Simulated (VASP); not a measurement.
# NaI (Fm-3m) in VASP: a series of runs

Aim: see how the results for NaI move with the level of theory and the settings. Levels: PBE, r2SCAN. Tasks: single point.

Everything below comes from runs of VASP 6.6.1. Logs are shortened: lines on timing, memory, paths and dates and some standing lists are left out, and cuts for length are marked.

### 1 The structure

It takes space group Fm-3m (No. 225, cubic). Conventional cell: a = 6.407 Å, b = 6.407 Å, c = 6.407 Å, α = 90.00°, β = 90.00°, γ = 90.00°. I (site symmetry m-3m) is surrounded by 6 Na at 3.20 Å. Na (site symmetry m-3m) has 6 I at 3.20 Å as nearest neighbours.

### 2 Single point, PBE

Contents of INCAR:

```
SYSTEM = NaI
PREC = Accurate ; ENCUT = 520
EDIFF = 1E-6 ; ISMEAR = 0
SIGMA = 0.01 ; LREAL = .False.
LASPH = .True. ; NELM = 100
ALGO = Normal ; ISIF = 2
LWAVE = .False. ; LCHARG = .True.
GGA = PE ; LELF = .True.
LVHAR = .True. ; NBANDS = 14
```

Contents of KPOINTS:

```
regular mesh
0
Gamma
  6 6 6
  0 0 0
```

Contents of POSCAR:

```
NaI
1.0
    0.0000000000      3.2037068557      3.2037068557
    3.2037068557      0.0000000000      3.2037068557
    3.2037068557      3.2037068557      0.0000000000
I Na
1 1
Direct
    0.5000000000      0.5000000000      0.5000000000
    0.0000000000      0.0000000000      0.0000000000
```

Potentials or basis: VASP PAW PBE potentials, release 64 (I, Na_pv).

Started as:

```console
> cat potpaw_PBE.64/I/POTCAR potpaw_PBE.64/Na_pv/POTCAR > POTCAR
> mpirun -np 1 vasp_std > vasp.out
```

OUTCAR:

```text
SYSTEM = NaI
   PREC = Accurate
   ENCUT = 520
   EDIFF = 1E-6
   ISMEAR = 0
   LREAL = .False.
   LASPH = .True.
   NELM = 100
   ISIF = 2
   GGA = PE

 ion  position               nearest neighbor table
   1  0.500  0.500  0.500-
   2  0.000  0.000  0.000-

  LATTYP: Found a face centered cubic cell.
 ALAT       =     6.4074137114

  Lattice vectors:

 A1 = (   0.0000000000,   3.2037068557,   3.2037068557)
 A2 = (   3.2037068557,   0.0000000000,   3.2037068557)
 A3 = (   3.2037068557,   3.2037068557,   0.0000000000)

Analysis of symmetry for initial positions (statically):
=====================================================================
 Subroutine PRICEL returns:
 Original cell was already a primitive cell.

 Routine SETGRP: Setting up the symmetry group for a
 face centered cubic supercell.

 Subroutine GETGRP returns: Found 48 space group operations
 (whereof 48 operations were pure point group operations)
 out of a pool of 48 trial point group operations.

The static configuration has the point symmetry O_h .

Analysis of symmetry for dynamics (positions and initial velocities):
=====================================================================
 Subroutine PRICEL returns:
 Original cell was already a primitive cell.

 Routine SETGRP: Setting up the symmetry group for a
 face centered cubic supercell.

 Subroutine GETGRP returns: Found 48 space group operations
 (whereof 48 operations were pure point group operations)
 out of a pool of 48 trial point group operations.

The dynamic configuration has the point symmetry O_h .

 Subroutine INISYM returns: Found 48 space group operations
 (whereof 48 operations are pure point group operations),
 and found     1 'primitive' translations

----------------------------------------------------------------------------------------

                                     Primitive cell

  volume of cell :      65.7640

  direct lattice vectors                    reciprocal lattice vectors
     0.000000000  3.203706856  3.203706856    -0.156069211  0.156069211  0.156069211
     3.203706856  0.000000000  3.203706856     0.156069211 -0.156069211  0.156069211
     3.203706856  3.203706856  0.000000000     0.156069211  0.156069211 -0.156069211

  length of vectors
     4.530725685  4.530725685  4.530725685     0.270319802  0.270319802  0.270319802

  position of ions in fractional coordinates (direct lattice)
     0.500000000  0.500000000  0.500000000
     0.000000000  0.000000000  0.000000000

  ion indices of the primitive-cell ions
   primitive index   ion index
                 1           1
                 2           2

----------------------------------------------------------------------------------------

 KPOINTS: regular mesh

Automatic generation of k-mesh.
 Grid dimensions read from file:
 generate k-points for:    6    6    6

 Generating k-lattice:

  Cartesian coordinates                     Fractional coordinates (reciprocal lattice)
    -0.026011535  0.026011535  0.026011535     0.166666667  0.000000000  0.000000000
     0.026011535 -0.026011535  0.026011535     0.000000000  0.166666667  0.000000000
     0.026011535  0.026011535 -0.026011535     0.000000000  0.000000000  0.166666667

  Length of vectors
     0.045053300  0.045053300  0.045053300

  Shift w.r.t. Gamma in fractional coordinates (k-lattice)
     0.000000000  0.000000000  0.000000000

 Subroutine IBZKPT returns following result:
 ===========================================

 Found     16 irreducible k-points:

 Following reciprocal coordinates:
            Coordinates               Weight
  0.000000  0.000000  0.000000      1.000000
  0.166667  0.000000  0.000000      8.000000
  0.333333  0.000000  0.000000      8.000000
  0.500000  0.000000  0.000000      4.000000
  0.166667  0.166667  0.000000      6.000000
  0.333333  0.166667  0.000000     24.000000
[... 8 lines left out ...]
 -0.333333  0.333333  0.166667     24.000000
 -0.333333  0.500000  0.166667     12.000000
   k-points           NKPTS =     16   k-points in BZ     NKDIM =     16   number of bands    NBANDS=     14
   number of dos      NEDOS =    301   number of ions     NIONS =      2
   total plane-waves  NPLWV =  46656
   dimension x,y,z NGX =    36 NGY =   36 NGZ =   36
   dimension x,y,z NGXF=    72 NGYF=   72 NGZF=   72
   ions per type =               1   1
   NGX,Y,Z   is equivalent  to a cutoff of  13.21, 13.21, 13.21 a.u.
   NGXF,Y,Z  is equivalent  to a cutoff of  26.42, 26.42, 26.42 a.u.
 SYSTEM =  NaI
   PREC   = accura    normal or accurate (medium, high low for compatibility)
   ISTART =      0    job   : 0-new  1-cont  2-samecut
   ICHARG =      2    charge: 1-file 2-atom 10-const
   ISPIN  =      1    spin polarized calculation?
   LNONCOLLINEAR =      F non collinear calculations
   LSORBIT =      F    spin-orbit coupling
   LASPH  =      T    aspherical Exc in radial PAW
   ENCUT  =  520.0 eV  38.22 Ry    6.18 a.u.   8.42  8.42  8.42*2*pi/ulx,y,z
   NELM   =    100;   NELMIN=  2; NELMDL= -5     # of ELM steps
   EDIFF  = 0.1E-05   stopping-criterion for ELM
   LREAL  =      F    real-space projection
   EDIFFG = 0.1E-04   stopping-criterion for IOM
   NSW    =      0    number of steps for IOM
   IBRION =     -1    ionic relax: 0-MD 1-quasi-New 2-CG
   NFREE  =      0    steps in history (QN), initial steepest desc. (CG)
   ISIF   =      2    stress and relaxation
   ISYM   =      2    0-nonsym 1-usesym 2-fastsym
   POTIM  = 0.5000    time-step for ionic-motion
   TEBEG  =    0.0;   TEEND  =   0.0 temperature during run
   PSTRESS=    0.0 pullay stress
   NELECT =      14.0000    total number of electrons
   NUPDOWN=      -1.0000    fix difference up-down
   EMIN   =  10.00;   EMAX   =-10.00  energy-range for DOS
   EFERMI =   0.00;   METHOD = LEGACY
   ISMEAR =     0;   SIGMA  =   0.01  broadening in eV -4-tet -1-fermi 0-gaus
   EFERMI_NEDOS =   21; number of points for ismear=-14 and -15
   IALGO  =     38    algorithm
   IMIX   =      4    mixing-type and parameters
     AMIX     =   0.40;   BMIX     =  1.00
     AMIX_MAG =   1.60;   BMIX_MAG =  1.00
  volume/ion in A,a.u.               =      32.88       221.90
  Fermi-wavevector in a.u.,A,eV,Ry     =   0.977510  1.847227 13.000730  0.955527
  Thomas-Fermi vector in A             =   2.108214
   LORBIT       =      0    0 simple, 1 ext, 2 COOP (PROOUT), +10 PAW based schemes
   GGA     = PE    functional components
   LHFCALC =     F    Hartree Fock is set to
   AEXX    =    0.0000 exact exchange contribution
   IVDW    =     0    specifies the selected vdW correction
   LEPSILON=     F    determine dielectric tensor
   LRPA    =     F    only Hartree local field effects (RPA)
 non-spin polarized calculation
 Gauss-broadening in eV      SIGMA  =   0.01
  energy-cutoff  :      520.00
  volume of cell :       65.76
 maximum number of plane-waves:      1807
 NGX is ok and might be reduce to    36
   NGX = 17   NGY = 17   NGZ = 17

 number of electron      13.9999998 magnetization

 Free energy of the ion-electron system (eV)
  ---------------------------------------------------
  ext. energy  EPLUGINS =         0.00000000
  ---------------------------------------------------
  free energy    TOTEN  =        -5.37588678 eV

  energy without entropy =       -5.37588678  energy(sigma->0) =       -5.37588678

 E-fermi :   1.0867     XC(G=0):  -7.8282

 val. band max:        1.0225354564   @ k =   0.0000   0.0000   0.0000
 cond. band min:       4.7462889579   @ k =   0.0000   0.0000   0.0000
 fundamental gap:      3.7237535015
 Fermi energy:         1.0866841654

 k-point     1 :       0.0000    0.0000    0.0000
  band No.  band energies     occupation
      1     -21.3834      2.00000
      2     -21.3833      2.00000
      3     -21.3833      2.00000
      4     -10.0757      2.00000
      5       1.0225      2.00000
      6       1.0225      2.00000
      7       1.0225      2.00000
      8       4.7463      0.00000
      9       8.9514      0.00000
     10       8.9514      0.00000
     11       8.9514      0.00000
     12      10.8204      0.00000
     13      10.8204      0.00000
     14      11.4772      0.00000

 k-point     2 :       0.1667    0.0000    0.0000
  band No.  band energies     occupation
      1     -21.3849      2.00000
      2     -21.3834      2.00000
      3     -21.3834      2.00000
      4      -9.9949      2.00000
      5       0.2521      2.00000
      6       0.9420      2.00000
      7       0.9420      2.00000
      8       5.5735      0.00000
      9       8.4816      0.00000
     10       9.1547      0.00000
     11       9.1547      0.00000
     12      10.3126      0.00000
     13      10.3126      0.00000
     14      11.9377      0.00000

 k-point     3 :       0.3333    0.0000    0.0000
  band No.  band energies     occupation
      1     -21.3880      2.00000
      2     -21.3836      2.00000
      3     -21.3836      2.00000
      4      -9.8232      2.00000
      5      -0.8279      2.00000
      6       0.7921      2.00000
      7       0.7921      2.00000
      8       6.1609      0.00000
      9       8.7495      0.00000
     10       8.7495      0.00000
     11       9.1669      0.00000
     12      11.2481      0.00000
     13      11.3677      0.00000
     14      11.3677      0.00000
[... 188 lines left out ...]
 k-point    15 :      -0.3333    0.3333    0.1667
  band No.  band energies     occupation
      1     -21.3877      2.00000
      2     -21.3859      2.00000
      3     -21.3847      2.00000
      4      -9.6620      2.00000
      5      -0.7859      2.00000
      6      -0.2151      2.00000
      7       0.3378      2.00000
      8       7.0979      0.00000
      9       7.7066      0.00000
     10       8.9655      0.00000
     11       9.6029      0.00000
     12      11.5489      0.00000
     13      12.9454      0.00000
     14      14.0998      0.00000

 k-point    16 :      -0.3333    0.5000    0.1667
  band No.  band energies     occupation
      1     -21.3873      2.00000
      2     -21.3859      2.00000
      3     -21.3854      2.00000
      4      -9.6407      2.00000
      5      -0.7363      2.00000
      6      -0.1443      2.00000
      7       0.0845      2.00000
      8       6.4302      0.00000
      9       7.5107      0.00000
     10       9.6829      0.00000
     11       9.7426      0.00000
     12      12.8135      0.00000
     13      13.6346      0.00000
     14      13.8267      0.00000

------------------------ aborting loop because EDIFF is reached ----------------------------------------

  FORCE on cell =-STRESS in cart. coord.  units (eV):
  Direction    XX          YY          ZZ          XY          YZ          ZX
  --------------------------------------------------------------------------------------
  -------------------------------------------------------------------------------------
  Total        0.4117127      0.4117127      0.4117127      0.0000000     -0.0000000     -0.0000000
  in kB       10.0303593     10.0303593     10.0303593      0.0000000     -0.0000000     -0.0000000
  external PRESSURE =      10.0303593 kB  Pullay stress =       0.0000000 kB

 VOLUME and BASIS-vectors are now :
 -----------------------------------------------------------------------------
  energy-cutoff  :      520.00
  volume of cell :       65.76
      direct lattice vectors                 reciprocal lattice vectors
     0.000000000  3.203706856  3.203706856    -0.156069211  0.156069211  0.156069211
     3.203706856  0.000000000  3.203706856     0.156069211 -0.156069211  0.156069211
     3.203706856  3.203706856  0.000000000     0.156069211  0.156069211 -0.156069211

 POSITION                                       TOTAL-FORCE (eV/Angst)
 -----------------------------------------------------------------------------------
      3.20371      3.20371      3.20371         0.000000     -0.000000     -0.000000
      0.00000      0.00000      0.00000        -0.000000      0.000000      0.000000
 -----------------------------------------------------------------------------------
    total drift:                                0.000000      0.000000      0.000000

  FREE ENERGIE OF THE ION-ELECTRON SYSTEM (eV)
  ---------------------------------------------------
  free  energy   TOTEN  =        -5.3758867772 eV

  energy  without entropy=       -5.3758867772  energy(sigma->0) =       -5.37588678
```

It took 9.3 s on 1 thread of Intel Xeon Platinum 8559C (Emerald Rapids), shared host; peak memory 0.2 GiB.

Results:

* Free energy: -5.3759 eV
* Pressure: 1.0 GPa
* Band gap on the k mesh: 3.72 eV, direct

Caveat: spin-orbit coupling is left out, which moves the levels of the heavy elements.

### 3 Single point, r2SCAN

This run uses another cell than the first one, of 33.90 Å³/atom, 1.031 times its volume.

Contents of POSCAR:

```
NaI
1.0
    0.0000000000      3.2364000000      3.2364000000
    3.2364000000      0.0000000000      3.2364000000
    3.2364000000      3.2364000000      0.0000000000
I Na
1 1
Direct
    0.5000000000      0.5000000000      0.5000000000
    0.0000000000      0.0000000000      0.0000000000
```

Contents of INCAR.step1:

```
ALGO = Normal
EDIFF = 1E-4
ENCUT = 520
GGA = PE
ISMEAR = 0
LASPH = T
LCHARG = F
LREAL = F
LWAVE = T
NBANDS = 14
NELM = 60
PREC = Accurate
SIGMA = 0.01
```

Contents of INCAR.step2:

```
ALGO = Normal
EDIFF = 1E-6
ENCUT = 520
ISIF = 2
ISMEAR = 0
ISTART = 1
LASPH = T
LCHARG = F
LMIXTAU = T
LREAL = F
LWAVE = F
METAGGA = R2SCAN
NBANDS = 14
NELM = 60
PREC = Accurate
SIGMA = 0.01
```

Contents of KPOINTS:

```
k-points
0
Gamma
  6 6 6
```

Potentials or basis: VASP PAW PBE potentials, release 64 (I, Na_pv).

Started as:

```console
> cat potpaw_PBE.64/I/POTCAR potpaw_PBE.64/Na_pv/POTCAR > POTCAR
> cp INCAR.step1 INCAR
> mpirun -np 1 vasp_std > vasp.out
> cp INCAR.step2 INCAR
> mpirun -np 1 vasp_std > vasp.out
```

It took 37 s on 1 thread of Intel Xeon Platinum 8559C (Emerald Rapids), shared host; peak memory 0.21 GiB.

Results (log left out):

```
Free energy            : -31.0854 eV
Pressure               : -0.2 GPa
Band gap on the k mesh : 4.44 eV, direct
```

Levels at points of the mesh, in eV from the valence-band top:
| k point | band 3 | band 4 | band 5 | band 6 | band 7 | band 8 | band 9 | band 10 | band 11 | band 12 |
| --- | --- | --- | --- | --- | --- | --- | --- | --- | --- | --- |
| (0.00, 0.00, 0.00) | -23.25 | -11.35 | 0.00 | 0.00 | 0.00 | 4.44 | 8.47 | 8.47 | 8.47 | 10.33 |
| (0.50, 0.00, 0.00) | -23.25 | -11.01 | -2.18 | -0.30 | -0.30 | 5.69 | 8.07 | 8.07 | 9.78 | 11.06 |
| (0.50, 0.50, 0.00) | -23.25 | -10.93 | -1.93 | -0.76 | -0.76 | 5.23 | 6.02 | 10.73 | 12.17 | 12.29 |

Caveat: the PAW data sets were made with another functional, which shifts forces and pressure a little; spin-orbit coupling is left out, which moves the levels of the heavy elements. r2SCAN opens gaps a little over a GGA but as a rule still falls short of measured ones.
